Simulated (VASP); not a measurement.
# AgRh (P-6m2) in VASP: single point with PBEsol

Aim: the single point of AgRh with PBEsol.

All numbers are computed with VASP 6.6.1; they aren't measurements. Logs are shortened: lines on timing, memory, paths and dates and some standing lists are left out, and cuts for length are marked.

**1. The cell of the first run**

It takes space group P-6m2 (No. 187, hexagonal). The conventional cell has a = 2.778 Å, b = 2.778 Å, c = 4.809 Å, α = 90.00°, β = 90.00°, γ = 120.00°. Within 3.7 Å of Ag (site symmetry -6m2) lie 6 Ag at 2.78 Å and 6 Rh at 2.89 Å. Rh (site symmetry -6m2) has 6 Rh at 2.78 Å and 6 Ag at 2.89 Å within 3.7 Å.

**2. Single point, PBEsol**

The input, INCAR:

```
SYSTEM = AgRh
  PREC = Accurate
  ENCUT = 500
  EDIFF = 1E-6
  ISMEAR = 0
  SIGMA = 0.1
  LREAL = .False.
  LASPH = .True.
  NELM = 120
  ALGO = Normal
  ISIF = 2
  LWAVE = .False.
  LCHARG = .False.
  GGA = PS
  NBANDS = 20
  GGA_COMPAT = .False.
```

The input, KPOINTS:

```
regular mesh
0
Gamma
  8 8 4
  0 0 0
```

The input, POSCAR:

```
AgRh
1.0
    2.7775880000      0.0000000000      0.0000000000
   -1.3887940000      2.4054620000      0.0000000000
    0.0000000000      0.0000000000      4.8086020000
Ag Rh
1 1
Direct
    0.0000000000      0.0000000000      0.5000000000
    0.6666666667      0.3333333333      0.0000000000
```

Potentials or basis: VASP PAW PBE potentials, release 64 (Ag, Rh_pv).

On the command line:

```bash
> cat potpaw_PBE.64/Ag/POTCAR potpaw_PBE.64/Rh_pv/POTCAR > POTCAR
> mpirun -np 1 vasp_std > vasp.out
```

OUTCAR:

```text
SYSTEM = AgRh
   PREC = Accurate
   ENCUT = 500
   EDIFF = 1E-6
   ISMEAR = 0
   LREAL = .False.
   LASPH = .True.
   NELM = 120
   ISIF = 2
   GGA = PS

 ion  position               nearest neighbor table
   1  0.000  0.000  0.500-   2 2.89   2 2.89   2 2.89   2 2.89   2 2.89   2 2.89
   2  0.667  0.333  0.000-   1 2.89   1 2.89   1 2.89   1 2.89   1 2.89   1 2.89

  LATTYP: Found a hexagonal cell.
 ALAT       =     2.7775880000
 C/A-ratio  =     1.7312149966

  Lattice vectors:

 A1 = (   2.7775880000,   0.0000000000,   0.0000000000)
 A2 = (  -1.3887940000,   2.4054620000,   0.0000000000)
 A3 = (   0.0000000000,   0.0000000000,   4.8086020000)

Analysis of symmetry for initial positions (statically):
=====================================================================
 Subroutine PRICEL returns:
 Original cell was already a primitive cell.

 Routine SETGRP: Setting up the symmetry group for a
 hexagonal supercell.

 Subroutine GETGRP returns: Found 12 space group operations
 (whereof 12 operations were pure point group operations)
 out of a pool of 24 trial point group operations.

The static configuration has the point symmetry D_3h.

Analysis of symmetry for dynamics (positions and initial velocities):
=====================================================================
 Subroutine PRICEL returns:
 Original cell was already a primitive cell.

 Routine SETGRP: Setting up the symmetry group for a
 hexagonal supercell.

 Subroutine GETGRP returns: Found 12 space group operations
 (whereof 12 operations were pure point group operations)
 out of a pool of 24 trial point group operations.

The dynamic configuration has the point symmetry D_3h.

 Subroutine INISYM returns: Found 12 space group operations
 (whereof 12 operations are pure point group operations),
 and found     1 'primitive' translations

----------------------------------------------------------------------------------------

                                     Primitive cell

  volume of cell :      32.1281

  direct lattice vectors                    reciprocal lattice vectors
     2.777588000  0.000000000  0.000000000     0.360024597  0.207860278  0.000000000
    -1.388794000  2.405462000  0.000000000     0.000000000  0.415720556  0.000000000
     0.000000000  0.000000000  4.808602000     0.000000000  0.000000000  0.207960651

  length of vectors
     2.777588000  2.777588200  4.808602000     0.415720586  0.415720556  0.207960651
[... 77 lines left out ...]
   LSORBIT =      F    spin-orbit coupling
   LASPH  =      T    aspherical Exc in radial PAW
   ENCUT  =  500.0 eV  36.75 Ry    6.06 a.u.   5.06  5.06  8.77*2*pi/ulx,y,z
   NELM   =    120;   NELMIN=  2; NELMDL= -5     # of ELM steps
   EDIFF  = 0.1E-05   stopping-criterion for ELM
   LREAL  =      F    real-space projection
   EDIFFG = 0.1E-04   stopping-criterion for IOM
   NSW    =      0    number of steps for IOM
   IBRION =     -1    ionic relax: 0-MD 1-quasi-New 2-CG
   NFREE  =      0    steps in history (QN), initial steepest desc. (CG)
   ISIF   =      2    stress and relaxation
   ISYM   =      2    0-nonsym 1-usesym 2-fastsym
   POTIM  = 0.5000    time-step for ionic-motion
   TEBEG  =    0.0;   TEEND  =   0.0 temperature during run
   PSTRESS=    0.0 pullay stress
   NELECT =      26.0000    total number of electrons
   NUPDOWN=      -1.0000    fix difference up-down
   EMIN   =  10.00;   EMAX   =-10.00  energy-range for DOS
   EFERMI =   0.00;   METHOD = LEGACY
   ISMEAR =     0;   SIGMA  =   0.10  broadening in eV -4-tet -1-fermi 0-gaus
   EFERMI_NEDOS =   21; number of points for ismear=-14 and -15
   IALGO  =     38    algorithm
   IMIX   =      4    mixing-type and parameters
     AMIX     =   0.40;   BMIX     =  1.00
     AMIX_MAG =   1.60;   BMIX_MAG =  1.00
  volume/ion in A,a.u.               =      16.06       108.41
  Fermi-wavevector in a.u.,A,eV,Ry     =   1.525589  2.882945 31.666498  2.327422
  Thomas-Fermi vector in A             =   2.633739
   LORBIT       =      0    0 simple, 1 ext, 2 COOP (PROOUT), +10 PAW based schemes
   GGA     = PS    functional components
   LHFCALC =     F    Hartree Fock is set to
   AEXX    =    0.0000 exact exchange contribution
   IVDW    =     0    specifies the selected vdW correction
   LEPSILON=     F    determine dielectric tensor
   LRPA    =     F    only Hartree local field effects (RPA)
 non-spin polarized calculation
 Gauss-broadening in eV      SIGMA  =   0.10
  energy-cutoff  :      500.00
  volume of cell :       32.13
 maximum number of plane-waves:       837
   NGX = 11   NGY = 11   NGZ = 17

 number of electron      25.9999993 magnetization

 Free energy of the ion-electron system (eV)
  ---------------------------------------------------
  ext. energy  EPLUGINS =         0.00000000
  ---------------------------------------------------
  free energy    TOTEN  =       -10.81004007 eV

  energy without entropy =      -10.79192074  energy(sigma->0) =      -10.80098040

 E-fermi :   8.6414     XC(G=0): -12.9892

 val. band max:        8.6247112763   @ k =   0.1250   0.1250   0.0000
 cond. band min:       8.6434139569   @ k =   0.1250   0.0000   0.5000
 fundamental gap:      0.0187026806
 Fermi energy:         8.6413561164

 k-point     1 :       0.0000    0.0000    0.0000
  band No.  band energies     occupation
      1     -36.9828      2.00000
      2     -36.9579      2.00000
      3     -36.9579      2.00000
      4       1.4200      2.00000
      5       2.9214      2.00000
      6       4.4180      2.00000
[... 541 lines left out ...]
     19      23.0814      0.00000
     20      24.9064      0.00000

 [... further k-points ...]

------------------------ aborting loop because EDIFF is reached ----------------------------------------

  FORCE on cell =-STRESS in cart. coord.  units (eV):
  Direction    XX          YY          ZZ          XY          YZ          ZX
  --------------------------------------------------------------------------------------
  -------------------------------------------------------------------------------------
  Total       -2.0645304     -2.0645308     -2.2639055     -0.0000000      0.0000000      0.0000000
  in kB     -102.9548243   -102.9548441   -112.8973406     -0.0000000      0.0000000      0.0000000
  external PRESSURE =    -106.2690030 kB  Pullay stress =       0.0000000 kB

 VOLUME and BASIS-vectors are now :
 -----------------------------------------------------------------------------
  energy-cutoff  :      500.00
  volume of cell :       32.13
      direct lattice vectors                 reciprocal lattice vectors
     2.777588000  0.000000000  0.000000000     0.360024597  0.207860278  0.000000000
    -1.388794000  2.405462000  0.000000000     0.000000000  0.415720556  0.000000000
     0.000000000  0.000000000  4.808602000     0.000000000  0.000000000  0.207960651

 POSITION                                       TOTAL-FORCE (eV/Angst)
 -----------------------------------------------------------------------------------
      0.00000      0.00000      2.40430        -0.000000     -0.000000      0.000000
      1.38879      0.80182      0.00000         0.000000      0.000000      0.000000
 -----------------------------------------------------------------------------------
    total drift:                               -0.000000      0.000000      0.000000

  FREE ENERGIE OF THE ION-ELECTRON SYSTEM (eV)
  ---------------------------------------------------
  free  energy   TOTEN  =       -10.8100400705 eV

  energy  without entropy=      -10.7919207379  energy(sigma->0) =      -10.80098040
```

OSZICAR:

```text
N       E                     dE             d eps       ncg     rms          rms(c)
DAV:   1     0.210528450252E+03    0.21053E+03   -0.15317E+04  1216   0.135E+03
DAV:   2    -0.765212088597E+01   -0.21818E+03   -0.21177E+03  1240   0.369E+02
DAV:   3    -0.117547733742E+02   -0.41027E+01   -0.40777E+01  1348   0.574E+01
DAV:   4    -0.117769462523E+02   -0.22173E-01   -0.22171E-01  1324   0.418E+00
DAV:   5    -0.117772615412E+02   -0.31529E-03   -0.31528E-03  1364   0.519E-01    0.995E+00
DAV:   6    -0.108722664356E+02    0.90500E+00   -0.32898E+00  1284   0.206E+01    0.594E+00
DAV:   7    -0.108474134885E+02    0.24853E-01   -0.64685E-01  1272   0.768E+00    0.257E+00
DAV:   8    -0.108178968798E+02    0.29517E-01   -0.23990E-01  1252   0.511E+00    0.195E+00
DAV:   9    -0.108101480383E+02    0.77488E-02   -0.20464E-02  1372   0.133E+00    0.109E-01
DAV:  10    -0.108100526314E+02    0.95407E-04   -0.78258E-04  1276   0.185E-01    0.474E-02
DAV:  11    -0.108100402433E+02    0.12388E-04   -0.81744E-05  1368   0.882E-02    0.700E-03
DAV:  12    -0.108100400705E+02    0.17280E-06   -0.12092E-06   948   0.112E-02
   1 F= -.10810040E+02 E0= -.10800980E+02  d E =-.181193E-01
```

It took 20 s on 1 thread of Intel Xeon 8259CL, shared host; peak memory 0.15 GiB.

What came out:

| Property | Result |
| --- | --- |
| Free energy | -10.8100 eV |
| Pressure | -10.6 GPa |
| Band gap on the k mesh | zero (bands 13 and 14 overlap by 1.37 eV) |

Stress tensor (GPa, compression positive):
```
-10.30   0.00   0.00
  0.00 -10.30   0.00
  0.00   0.00 -11.29
```

Levels at points of the mesh, in eV from the Fermi level:
| k point | band 9 | band 10 | band 11 | band 12 | band 13 | band 14 | band 15 | band 16 | band 17 | band 18 |
| --- | --- | --- | --- | --- | --- | --- | --- | --- | --- | --- |
| (0.00, 0.00, 0.00) | -3.05 | -3.05 | -1.77 | -1.77 | 0.12 | 0.13 | 0.13 | 5.30 | 16.62 | 17.19 |
| (0.50, 0.00, 0.00) | -2.66 | -2.15 | -1.63 | -0.09 | 1.14 | 1.83 | 3.97 | 8.38 | 8.62 | 11.62 |
| (0.00, 0.00, 0.50) | -3.13 | -3.13 | -2.49 | -1.58 | -1.58 | 0.10 | 0.10 | 11.52 | 12.47 | 16.83 |
| (0.50, 0.00, 0.50) | -2.15 | -1.72 | -0.58 | -0.18 | 1.14 | 1.67 | 2.45 | 6.45 | 7.88 | 14.60 |

Caveat: the cell stands under tension; the PAW data sets were made with another functional, which shifts forces and pressure a little.
